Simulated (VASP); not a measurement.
# ZnPt3 (P4/mmm) in VASP: a series of runs, part 2 of 2

VASP 6.6.1.

### Step 3. Single point, PBEsol (13.38 Å³/atom)

INCAR

```
PREC = Accurate ; ENCUT = 520
EDIFF = 1E-6 ; ISMEAR = 0
SIGMA = 0.15 ; LREAL = F
LASPH = T ; NELM = 80
ALGO = Fast ; ISIF = 2
LWAVE = F ; LCHARG = T
GGA = PS ; LELF = T
LVHAR = T ; NBANDS = 29
```

KPOINTS

```
regular mesh
0
Gamma
  12 12 12
```

POSCAR

```
ZnPt3
1.0
    3.8361163352      0.0000000000      0.0000000000
    0.0000000000      3.8361163352      0.0000000000
    0.0000000000      0.0000000000      3.6366382858
Zn Pt
1 3
Direct
    0.0000000000      0.0000000000      0.0000000000
    0.0000000000      0.5000000000      0.5000000000
    0.5000000000      0.0000000000      0.5000000000
    0.5000000000      0.5000000000      0.0000000000
```

Potentials or basis: VASP PAW PBE potentials, release 64 (Zn, Pt).

Run with:

```bash
cat potpaw_PBE.64/Zn/POTCAR potpaw_PBE.64/Pt/POTCAR > POTCAR
mpirun -np 1 vasp_std > vasp.out
```

OUTCAR:

```text
PREC = Accurate
   ENCUT = 520
   EDIFF = 1E-6
   ISMEAR = 0
   LREAL = F
   LASPH = T
   NELM = 80
   ISIF = 2
   GGA = PS

 ion  position               nearest neighbor table
   1  0.000  0.000  0.000-   2 2.64   3 2.64   2 2.64   3 2.64   2 2.64   2 2.64   3 2.64   3 2.64
                             4 2.71   4 2.71   4 2.71   4 2.71
   2  0.000  0.500  0.500-   1 2.64   4 2.64   1 2.64   4 2.64   1 2.64   1 2.64   4 2.64   4 2.64
                             3 2.71   3 2.71   3 2.71   3 2.71
   3  0.500  0.000  0.500-   1 2.64   4 2.64   1 2.64   4 2.64   4 2.64   4 2.64   1 2.64   1 2.64
                             2 2.71   2 2.71   2 2.71   2 2.71
   4  0.500  0.500  0.000-   2 2.64   3 2.64   2 2.64   3 2.64   3 2.64   3 2.64   2 2.64   2 2.64
                             1 2.71   1 2.71   1 2.71   1 2.71

  LATTYP: Found a simple tetragonal cell.
 ALAT       =     3.8361163352
 C/A-ratio  =     0.9480000000

  Lattice vectors:

 A1 = (   3.8361163352,   0.0000000000,   0.0000000000)
 A2 = (   0.0000000000,   3.8361163352,   0.0000000000)
 A3 = (   0.0000000000,   0.0000000000,   3.6366382858)

Analysis of symmetry for initial positions (statically):
=====================================================================
 Subroutine PRICEL returns:
 Original cell was already a primitive cell.

 Routine SETGRP: Setting up the symmetry group for a
 simple tetragonal supercell.

 Subroutine GETGRP returns: Found 16 space group operations
 (whereof 16 operations were pure point group operations)
 out of a pool of 16 trial point group operations.

The static configuration has the point symmetry D_4h.

Analysis of symmetry for dynamics (positions and initial velocities):
=====================================================================
 Subroutine PRICEL returns:
 Original cell was already a primitive cell.

 Routine SETGRP: Setting up the symmetry group for a
 simple tetragonal supercell.

 Subroutine GETGRP returns: Found 16 space group operations
 (whereof 16 operations were pure point group operations)
 out of a pool of 16 trial point group operations.

The dynamic configuration has the point symmetry D_4h.

 Subroutine INISYM returns: Found 16 space group operations
 (whereof 16 operations are pure point group operations),
 and found     1 'primitive' translations

----------------------------------------------------------------------------------------

                                     Primitive cell

  volume of cell :      53.5160

  direct lattice vectors                    reciprocal lattice vectors
     3.836116335  0.000000000  0.000000000     0.260680311  0.000000000  0.000000000
     0.000000000  3.836116335  0.000000000     0.000000000  0.260680311  0.000000000
     0.000000000  0.000000000  3.636638286     0.000000000  0.000000000  0.274979231

  length of vectors
     3.836116335  3.836116335  3.636638286     0.260680311  0.260680311  0.274979231

  position of ions in fractional coordinates (direct lattice)
     0.000000000  0.000000000  0.000000000
     0.000000000  0.500000000  0.500000000
     0.500000000  0.000000000  0.500000000
     0.500000000  0.500000000  0.000000000

[... 30 lines left out ...]

 Found    196 irreducible k-points:

 Following reciprocal coordinates:
            Coordinates               Weight
  0.000000  0.000000  0.000000      1.000000
  0.083333  0.000000  0.000000      4.000000
  0.166667  0.000000  0.000000      4.000000
  0.250000  0.000000  0.000000      4.000000
  0.333333  0.000000  0.000000      4.000000
  0.416667  0.000000  0.000000      4.000000
[... 16 lines left out ...]
  0.333333  0.333333  0.000000      4.000000
  0.416667  0.333333  0.000000      8.000000
 [... further k-points ...]
   k-points           NKPTS =    196   k-points in BZ     NKDIM =    196   number of bands    NBANDS=     29
   number of dos      NEDOS =    301   number of ions     NIONS =      4
   total plane-waves  NPLWV =  25200
   dimension x,y,z NGX =    30 NGY =   30 NGZ =   28
   dimension x,y,z NGXF=    60 NGYF=   60 NGZF=   56
   ions per type =               1   3
   NGX,Y,Z   is equivalent  to a cutoff of  13.00, 13.00, 12.80 a.u.
   NGXF,Y,Z  is equivalent  to a cutoff of  26.00, 26.00, 25.60 a.u.
 SYSTEM =  unknown system
   PREC   = accura    normal or accurate (medium, high low for compatibility)
   ISTART =      0    job   : 0-new  1-cont  2-samecut
   ICHARG =      2    charge: 1-file 2-atom 10-const
   ISPIN  =      1    spin polarized calculation?
   LNONCOLLINEAR =      F non collinear calculations
   LSORBIT =      F    spin-orbit coupling
   LASPH  =      T    aspherical Exc in radial PAW
   ENCUT  =  520.0 eV  38.22 Ry    6.18 a.u.   7.13  7.13  6.76*2*pi/ulx,y,z
   NELM   =     80;   NELMIN=  2; NELMDL= -5     # of ELM steps
   EDIFF  = 0.1E-05   stopping-criterion for ELM
   LREAL  =      F    real-space projection
   EDIFFG = 0.1E-04   stopping-criterion for IOM
   NSW    =      0    number of steps for IOM
   IBRION =     -1    ionic relax: 0-MD 1-quasi-New 2-CG
   NFREE  =      0    steps in history (QN), initial steepest desc. (CG)
   ISIF   =      2    stress and relaxation
   ISYM   =      2    0-nonsym 1-usesym 2-fastsym
   POTIM  = 0.5000    time-step for ionic-motion
   TEBEG  =    0.0;   TEEND  =   0.0 temperature during run
   PSTRESS=    0.0 pullay stress
   NELECT =      42.0000    total number of electrons
   NUPDOWN=      -1.0000    fix difference up-down
   EMIN   =  10.00;   EMAX   =-10.00  energy-range for DOS
   EFERMI =   0.00;   METHOD = LEGACY
   ISMEAR =     0;   SIGMA  =   0.15  broadening in eV -4-tet -1-fermi 0-gaus
   EFERMI_NEDOS =   21; number of points for ismear=-14 and -15
   IALGO  =     68    algorithm
   IMIX   =      4    mixing-type and parameters
     AMIX     =   0.40;   BMIX     =  1.00
     AMIX_MAG =   1.60;   BMIX_MAG =  1.00
  volume/ion in A,a.u.               =      13.38        90.29
  Fermi-wavevector in a.u.,A,eV,Ry     =   1.510069  2.853616 31.025468  2.280308
  Thomas-Fermi vector in A             =   2.620307
   LORBIT       =      0    0 simple, 1 ext, 2 COOP (PROOUT), +10 PAW based schemes
   GGA     = PS    functional components
   LHFCALC =     F    Hartree Fock is set to
   AEXX    =    0.0000 exact exchange contribution
   IVDW    =     0    specifies the selected vdW correction
   LEPSILON=     F    determine dielectric tensor
   LRPA    =     F    only Hartree local field effects (RPA)
 non-spin polarized calculation
 RMM-DIIS sequential band-by-band and
 Gauss-broadening in eV      SIGMA  =   0.15
  energy-cutoff  :      520.00
  volume of cell :       53.52
 maximum number of plane-waves:      1460
 NGX is ok and might be reduce to    30
   NGX = 15   NGY = 15   NGZ = 13

 number of electron      41.9999971 magnetization

 Free energy of the ion-electron system (eV)
  ---------------------------------------------------
  ext. energy  EPLUGINS =         0.00000000
  ---------------------------------------------------
  free energy    TOTEN  =       -23.38599280 eV

  energy without entropy =      -23.35262884  energy(sigma->0) =      -23.36931082

 E-fermi :  10.7171     XC(G=0): -13.8792

 val. band max:       10.7163718333   @ k =   0.1667   0.0000   0.4167
 cond. band min:      10.7180538468   @ k =   0.4167   0.4167   0.3333
 fundamental gap:      0.0016820135
 Fermi energy:        10.7170582471

 k-point     1 :       0.0000    0.0000    0.0000
  band No.  band energies     occupation
      1      -0.5333      2.00000
      2       2.4837      2.00000
      3       2.5797      2.00000
      4       2.6067      2.00000
      5       2.8807      2.00000
      6       2.9025      2.00000
[... 757 lines left out ...]
     28      22.1727      0.00000
     29      22.7889      0.00000

 [... further k-points ...]

------------------------ aborting loop because EDIFF is reached ----------------------------------------

  FORCE on cell =-STRESS in cart. coord.  units (eV):
  Direction    XX          YY          ZZ          XY          YZ          ZX
  --------------------------------------------------------------------------------------
  -------------------------------------------------------------------------------------
  Total        8.0196877      8.0196877     10.1593766      0.0000000      0.0000000      0.0000000
  in kB      240.0957072    240.0957072    304.1543240      0.0000000      0.0000000      0.0000000
  external PRESSURE =     261.4485794 kB  Pullay stress =       0.0000000 kB

 VOLUME and BASIS-vectors are now :
 -----------------------------------------------------------------------------
  energy-cutoff  :      520.00
  volume of cell :       53.52
      direct lattice vectors                 reciprocal lattice vectors
     3.836116335  0.000000000  0.000000000     0.260680311  0.000000000  0.000000000
     0.000000000  3.836116335  0.000000000     0.000000000  0.260680311  0.000000000
     0.000000000  0.000000000  3.636638286     0.000000000  0.000000000  0.274979231

 POSITION                                       TOTAL-FORCE (eV/Angst)
 -----------------------------------------------------------------------------------
      0.00000      0.00000      0.00000         0.000000      0.000000      0.000000
      0.00000      1.91806      1.81832         0.000000      0.000000      0.000000
      1.91806      0.00000      1.81832         0.000000      0.000000      0.000000
      1.91806      1.91806      0.00000         0.000000      0.000000      0.000000
 -----------------------------------------------------------------------------------
    total drift:                                0.000000      0.000000     -0.000000

  FREE ENERGIE OF THE ION-ELECTRON SYSTEM (eV)
  ---------------------------------------------------
  free  energy   TOTEN  =       -23.3859928015 eV

  energy  without entropy=      -23.3526288441  energy(sigma->0) =      -23.36931082
```

OSZICAR:

```text
N       E                     dE             d eps       ncg     rms          rms(c)
DAV:   1     0.326178670192E+03    0.32618E+03   -0.21227E+04 11533   0.180E+03
DAV:   2    -0.201331993580E+01   -0.32819E+03   -0.31086E+03 11811   0.399E+02
DAV:   3    -0.244458720181E+02   -0.22433E+02   -0.21800E+02 12650   0.101E+02
DAV:   4    -0.248319710941E+02   -0.38610E+00   -0.38549E+00 12783   0.132E+01
DAV:   5    -0.248377733789E+02   -0.58023E-02   -0.58020E-02 12553   0.168E+00    0.268E+01
RMM:   6    -0.235605356584E+02    0.12772E+01   -0.22212E+00 11556   0.104E+01    0.142E+01
RMM:   7    -0.234103639570E+02    0.15017E+00   -0.44847E-01 12333   0.404E+00    0.424E+00
RMM:   8    -0.233946632318E+02    0.15701E-01   -0.81409E-02 12169   0.198E+00    0.975E-01
RMM:   9    -0.233861001153E+02    0.85631E-02   -0.14723E-02 12412   0.787E-01    0.181E-01
RMM:  10    -0.233860241306E+02    0.75985E-04   -0.19369E-03 13353   0.293E-01    0.113E-01
RMM:  11    -0.233859943823E+02    0.29748E-04   -0.38941E-04 13777   0.143E-01    0.776E-02
RMM:  12    -0.233859986444E+02   -0.42621E-05   -0.16362E-04 12814   0.822E-02    0.258E-02
RMM:  13    -0.233859922967E+02    0.63477E-05   -0.49510E-05 12587   0.469E-02    0.125E-02
RMM:  14    -0.233859928496E+02   -0.55285E-06   -0.10757E-05 11940   0.203E-02    0.403E-03
RMM:  15    -0.233859928015E+02    0.48084E-07   -0.22559E-06  7531   0.955E-03
   1 F= -.23385993E+02 E0= -.23369311E+02  d E =-.333640E-01
```

stdout:

```text
POSCAR found type information on POSCAR ZnPt
 POSCAR found :  2 types and       4 ions
 scaLAPACK will be used
 -----------------------------------------------------------------------------
|                                                                             |
|                                                                             |
|     You enforced a specific xc type in the INCAR file but a different       |
|     I HOPE YOU KNOW WHAT YOU ARE DOING!                                     |
|                                                                             |
 -----------------------------------------------------------------------------

 LDA part: xc-table for (Slater+PW92), standard interpolation
 POSCAR, INCAR and KPOINTS ok, starting setup
 FFT: planning ... GRIDC
 FFT: planning ... GRID_SOFT
 FFT: planning ... GRID
 WAVECAR not read
 entering main loop
WARNING in EDDRMM: call to ZHEGV failed, returncode =   8  4     29
```

Run time: 2.1 min. Hardware: 1 thread of Intel Xeon 6975P-C (Granite Rapids), shared host; peak memory 0.36 GiB.

Results:

- Free energy: -23.3860 eV
- Pressure: 26.1 GPa
- Band gap on the k mesh: zero (bands 21 and 22 overlap by 1.33 eV)

Caveat: the cell stands under pressure; the PAW data sets were made with another functional, which shifts forces and pressure a little; spin-orbit coupling is left out, which moves the levels of the heavy elements.
